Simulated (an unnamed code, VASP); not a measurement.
# B2O3 in two plane-wave programs, part 2 of 2

Aim: how closely do two programs agree when they are given the same cell, functional and k mesh? The cell is taken from a series of runs on this material, whose earlier steps may have relaxed, scaled, displaced or heated it; both programs get it as it stands.

VASP 6.6.1 and the unnamed code.

So far: Set-up; the unnamed code: single point, HSE06.

**3. VASP: single point, HSE06**

Level of this step: HSE06; plane waves and PAW (B, O) (VASP).

The same cell, functional and mesh now go to VASP, with its own data sets.

Lines of VASP's logs that name or quote its potential files are left out.

The run reads the wave functions of an earlier VASP run, which isn't shown here.

The input, INCAR:

```
SYSTEM = B2O3
PREC = Accurate
ENCUT = 520
EDIFF = 1E-06
NELM = 100
ISMEAR = 0
SIGMA = 0.01
LREAL = .FALSE.
ALGO = Normal
LHFCALC = .TRUE.
AEXX = 0.25
GGA = PE
HFSCREEN = 0.208
LASPH = .TRUE.
NBANDS = 51
PRECFOCK = Fast
LORBIT = 11
LWAVE = .FALSE.
LCHARG = .FALSE.
ISIF = 2
```

The input, POSCAR:

```
B2O3
1.0
    4.3358000000      0.0000000000      0.0000000000
   -2.1679000000      3.7549129457      0.0000000000
    0.0000000000      0.0000000000      8.3397000000
B O
6 9
Direct
    0.3954000000      0.2299000000      0.2244000000
    0.7701000000      0.1655000000      0.5577333333
    0.8345000000      0.6046000000      0.8910666667
    0.2299000000      0.3954000000      0.7756000000
    0.1655000000      0.7701000000      0.4422666667
    0.6046000000      0.8345000000      0.1089333333
    0.6009000000      0.1477000000      0.1282000000
    0.8523000000      0.4532000000      0.4615333333
    0.5468000000      0.3991000000      0.7948666667
    0.1477000000      0.6009000000      0.8718000000
    0.4532000000      0.8523000000      0.5384666667
    0.3991000000      0.5468000000      0.2051333333
    0.1607000000      0.0000000000      0.3333333333
    0.0000000000      0.1607000000      0.6666666667
    0.8393000000      0.8393000000      0.0000000000
```

The input, KPOINTS:

```
Automatic mesh
0
Gamma
6 6 2
0 0 0
```

The projector-augmented-wave data sets are B and O (PBE family, release 64).

Command:

```
export OMP_NUM_THREADS=3
mpirun -np 1 vasp_std
```

Numbers of over 12 decimals in the logs are rounded to 6 here.

The log of the run:

```text
[banner, memory and clock lines left out]
running    1 mpi-ranks, on    1 nodes
 distrk:  each k-point on    1 cores,    1 groups
 distr:  one band on    1 cores,    1 groups
 Offloading initialized ...    1 GPUs detected
 POSCAR found type information on POSCAR B O
 POSCAR found :  2 types and      15 ions
 LDA part: xc-table for (Slater+PW92), standard interpolation
 found WAVECAR, reading the header
 POSCAR, INCAR and KPOINTS ok, starting setup
 FFT: planning ... GRIDC
 FFT: planning ... GRID_SOFT
 FFT: planning ... GRID
 reading WAVECAR
 the WAVECAR file was read successfully
 initial charge from wavefunction
 entering main loop
       N       E                     dE             d eps       ncg     rms          rms(c)
DAV:   1    -0.144841624158E+03   -0.14484E+03   -0.16865E+00  1611   0.855E+00    0.120E+00
DAV:   2    -0.144853893724E+03   -0.12270E-01   -0.88866E-02  1736   0.146E+00    0.798E-01
DAV:   3    -0.144844984960E+03    0.89088E-02   -0.14001E-02  1720   0.536E-01    0.463E-01
DAV:   4    -0.144843642483E+03    0.13425E-02   -0.28626E-03  1696   0.245E-01    0.281E-01
DAV:   5    -0.144843161138E+03    0.48134E-03   -0.35766E-04  1720   0.111E-01    0.159E-01
DAV:   6    -0.144843016542E+03    0.14460E-03   -0.13332E-04  1704   0.715E-02    0.873E-02
DAV:   7    -0.144842979337E+03    0.37205E-04   -0.25652E-05  1741   0.335E-02    0.495E-02
DAV:   8    -0.144842968375E+03    0.10962E-04   -0.59164E-06  1720   0.163E-02    0.289E-02
DAV:   9    -0.144842965633E+03    0.27416E-05   -0.20059E-06  1202   0.922E-03    0.172E-02
DAV:  10    -0.144842965156E+03    0.47729E-06   -0.75239E-07   919   0.600E-03
   1 F= -.14484297E+03 E0= -.14484297E+03  d E =-.180700E-42
```

Hardware: 1 × NVIDIA H100 80GB HBM3 (shared with other runs) with 1 MPI rank × 3 threads of AMD EPYC 7R13 (Zen 3), shared host.

From OUTCAR (step 3):

```text
ion  position               nearest neighbor table
   1  0.395  0.230  0.224-  13 1.36   7 1.37  12 1.38
   2  0.770  0.166  0.558-  14 1.36   8 1.37  11 1.38
   3  0.834  0.605  0.891-  15 1.36   9 1.37  10 1.38
   4  0.230  0.395  0.776-  14 1.36  10 1.37   9 1.38
   5  0.166  0.770  0.442-  13 1.36  11 1.37   8 1.38
   6  0.605  0.834  0.109-  15 1.36  12 1.37   7 1.38
   7  0.601  0.148  0.128-   1 1.37   6 1.38
   8  0.852  0.453  0.462-   2 1.37   5 1.38
   9  0.547  0.399  0.795-   3 1.37   4 1.38
  10  0.148  0.601  0.872-   4 1.37   3 1.38
  11  0.453  0.852  0.538-   5 1.37   2 1.38
  12  0.399  0.547  0.205-   6 1.37   1 1.38
  13  0.161  0.000  0.333-   1 1.36   5 1.36
  14  0.000  0.161  0.667-   4 1.36   2 1.36
  15  0.839  0.839  0.000-   3 1.36   6 1.36

  LATTYP: Found a hexagonal cell.
 ALAT       =     4.3358000000
 C/A-ratio  =     1.9234512662

 Subroutine GETGRP returns: Found  6 space group operations
 (whereof  2 operations were pure point group operations)

The static configuration has the point symmetry C_2 .
 The point group associated with its full space group is D_3 .

 Found     14 irreducible k-points:

   k-points           NKPTS =     14   k-points in BZ     NKDIM =     72   number of bands    NBANDS=     51

   dimension x,y,z NGX =    32 NGY =   32 NGZ =   64
   dimension x,y,z NGXF=    64 NGYF=   64 NGZF=  128

   ENCUT  =  520.0 eV  38.22 Ry    6.18 a.u.   8.06  8.06 15.51*2*pi/ulx,y,z

   NELECT =      72.0000    total number of electrons

 k-points in reciprocal lattice and weights: Automatic mesh
   0.00000000  0.00000000  0.00000000       0.014
   0.16666667  0.00000000  0.00000000       0.083
   0.33333333  0.00000000  0.00000000       0.083
   0.50000000  0.00000000  0.00000000       0.042
   0.16666667  0.16666667  0.00000000       0.083
   0.33333333  0.16666667  0.00000000       0.167
   0.33333333  0.33333333  0.00000000       0.028
   0.00000000  0.00000000  0.50000000       0.014
   0.16666667  0.00000000  0.50000000       0.083
[...]
0.33333333  0.16666667  0.50000000       0.167
   0.33333333  0.33333333  0.50000000       0.028

  exchange ACFDT corr.  =         0.00000000  see jH, gK, PRB 81, 115126

 average (electrostatic) potential at core
       1 -28.2875       2 -28.2875       3 -28.2875       4 -28.2875       5 -28.2875
       6 -28.2875       7 -67.1979       8 -67.1979       9 -67.1979      10 -67.1979
      11 -67.1979      12 -67.1979      13 -67.2872      14 -67.2872      15 -67.2872

 E-fermi :  -1.1086

 k-point     1 :       0.0000    0.0000    0.0000
  band No.  band energies     occupation
    ...
     32      -1.9679      2.00000
     33      -1.6923      2.00000
     34      -1.6923      2.00000
     35      -1.5432      2.00000
     36      -1.4147      2.00000
     37       7.3912      0.00000
     38       7.6566      0.00000
     39       7.6566      0.00000
     40       8.2632      0.00000
     41      10.9502      0.00000
    ...

 k-point     2 :       0.1667    0.0000    0.0000
  band No.  band energies     occupation
    ...
     32      -1.8454      2.00000
     33      -1.8112      2.00000
     34      -1.7287      2.00000
     35      -1.4542      2.00000
     36      -1.3344      2.00000
     37       7.4879      0.00000
     38       7.8609      0.00000
     39       8.0085      0.00000
     40       8.7618      0.00000
     41      10.8065      0.00000
    ...

 k-point     3 :       0.3333    0.0000    0.0000
  band No.  band energies     occupation
    ...
     32      -1.6549      2.00000
     33      -1.5687      2.00000
     34      -1.5350      2.00000
     35      -1.3225      2.00000
     36      -1.2268      2.00000
     37       7.6721      0.00000
     38       8.4329      0.00000
     39       8.7851      0.00000
     40       9.9121      0.00000
     41      10.3394      0.00000
    ...

  Total        0.2389887      0.2389887      1.2485915      0.0000000     -0.0000000      0.0000000
  in kB        2.8201259      2.8201259     14.7336860      0.0000000     -0.0000000      0.0000000
  external PRESSURE =       6.7913126 kB  Pullay stress =       0.0000000 kB

  energy-cutoff  :      520.00
  volume of cell :      135.77
      direct lattice vectors                 reciprocal lattice vectors
     4.335800000  0.000000000  0.000000000     0.230637945  0.133158879 -0.000000000
    -2.167900000  3.754912946  0.000000000     0.000000000  0.266317759  0.000000000
     0.000000000  0.000000000  8.339700000     0.000000000 -0.000000000  0.119908390

 POSITION                                       TOTAL-FORCE (eV/Angst)
 -----------------------------------------------------------------------------------
      1.21598      0.86325      1.87143         0.197536      0.278150     -0.134575
      2.98021      0.62144      4.65133        -0.339653      0.031996     -0.134575
      2.30751      2.27022      7.43123         0.142117     -0.310146     -0.134575
      0.13961      1.48469      6.46827         0.142117      0.310146      0.134575
     -0.95192      2.89166      3.68837         0.197536     -0.278150      0.134575
      0.81231      3.13347      0.90847        -0.339653     -0.031996      0.134575
      2.28518      0.55460      1.06915        -0.124017     -0.182100      0.140308
      2.71291      1.70173      3.84905         0.219711     -0.016352      0.140308
      1.50561      1.49859      6.62895        -0.095695      0.198451      0.140308
     -0.66229      2.25633      7.27055        -0.095695     -0.198451     -0.140308
      0.11728      3.20031      4.49065        -0.124017      0.182100     -0.140308
      0.54501      2.05319      1.71075         0.219711      0.016352     -0.140308
      0.69676      0.00000      2.77990        -0.148401     -0.000000     -0.000000
     -0.34838      0.60341      5.55980         0.074201     -0.128519     -0.000000
      1.81952      3.15150      0.00000         0.074201      0.128519     -0.000000
 -----------------------------------------------------------------------------------
    total drift:                                0.000034      0.000070     -0.000009

  FREE ENERGIE OF THE ION-ELECTRON SYSTEM (eV)
  ---------------------------------------------------
  free  energy   TOTEN  =      -144.8429651561 eV

  energy  without entropy=     -144.8429651561  energy(sigma->0) =     -144.84296516

 total charge
# of ion       s       p       d       tot
------------------------------------------
    1        0.733   1.413   0.000   2.145
    2        0.733   1.413   0.000   2.145
    3        0.733   1.413   0.000   2.145
    4        0.733   1.413   0.000   2.145
    5        0.733   1.413   0.000   2.145
    6        0.733   1.413   0.000   2.145
    7        1.561   3.740   0.000   5.300
    8        1.561   3.740   0.000   5.300
    9        1.561   3.740   0.000   5.300
   10        1.561   3.740   0.000   5.300
   11        1.561   3.740   0.000   5.300
   12        1.561   3.740   0.000   5.300
   13        1.560   3.771   0.000   5.332
   14        1.560   3.771   0.000   5.332
   15        1.560   3.771   0.000   5.332
--------------------------------------------------
tot         18.443  42.228   0.000  60.671

[... 3 further parts left out ...]
```

The run ends at a pressure of 0.68 GPa, with forces up to 0.37 eV/Å.

**4. Side by side**

Known differences besides the potentials themselves: exact exchange at q = 0 is treated differently, which shows on coarse meshes; VASP keeps PBE cores, the unnamed code makes them for the functional; fixed occupations in the unnamed code, narrow Gaussian smearing in VASP; the cutoff is 420 eV in the unnamed code and 520 eV in VASP; VASP takes a coarser grid for exact exchange (PRECFOCK = Fast). Total energies have different zeros and are not compared.

The two programs side by side:

| quantity | unnamed code | VASP | difference |
| --- | --- | --- | --- |
| gap on the k mesh (eV) | 8.525 | 8.493 | +0.032 |

A gap on the mesh is an upper bound, since the band edges may lie between its points.

**5. Summary of results**

```yaml
difference_in_gap_on_the_k_mesh_single_point_hse06: 0.032 eV
```

In words: The difference in gap on the k mesh is 0.032 eV (single point, HSE06), within the 0.08 eV picked in this series as the mark of a large difference. How closely two codes agree says nothing of how well the functional describes the real material.

[Lines on the potential files, build, host, timing and source positions are cut from VASP's logs without a mark.]

[Logs are printed without paths, hosts, clocks, repeated set-up lines and the standing remarks that a program may print on its own settings, such as how far it seeks lower states.]

[Hosts, paths, dates, database ids (printed as entryN), source tags and the programs' standing remarks are cut or masked in the printed files.]

[VASP runs that did not converge can be left out without a line of their own.]
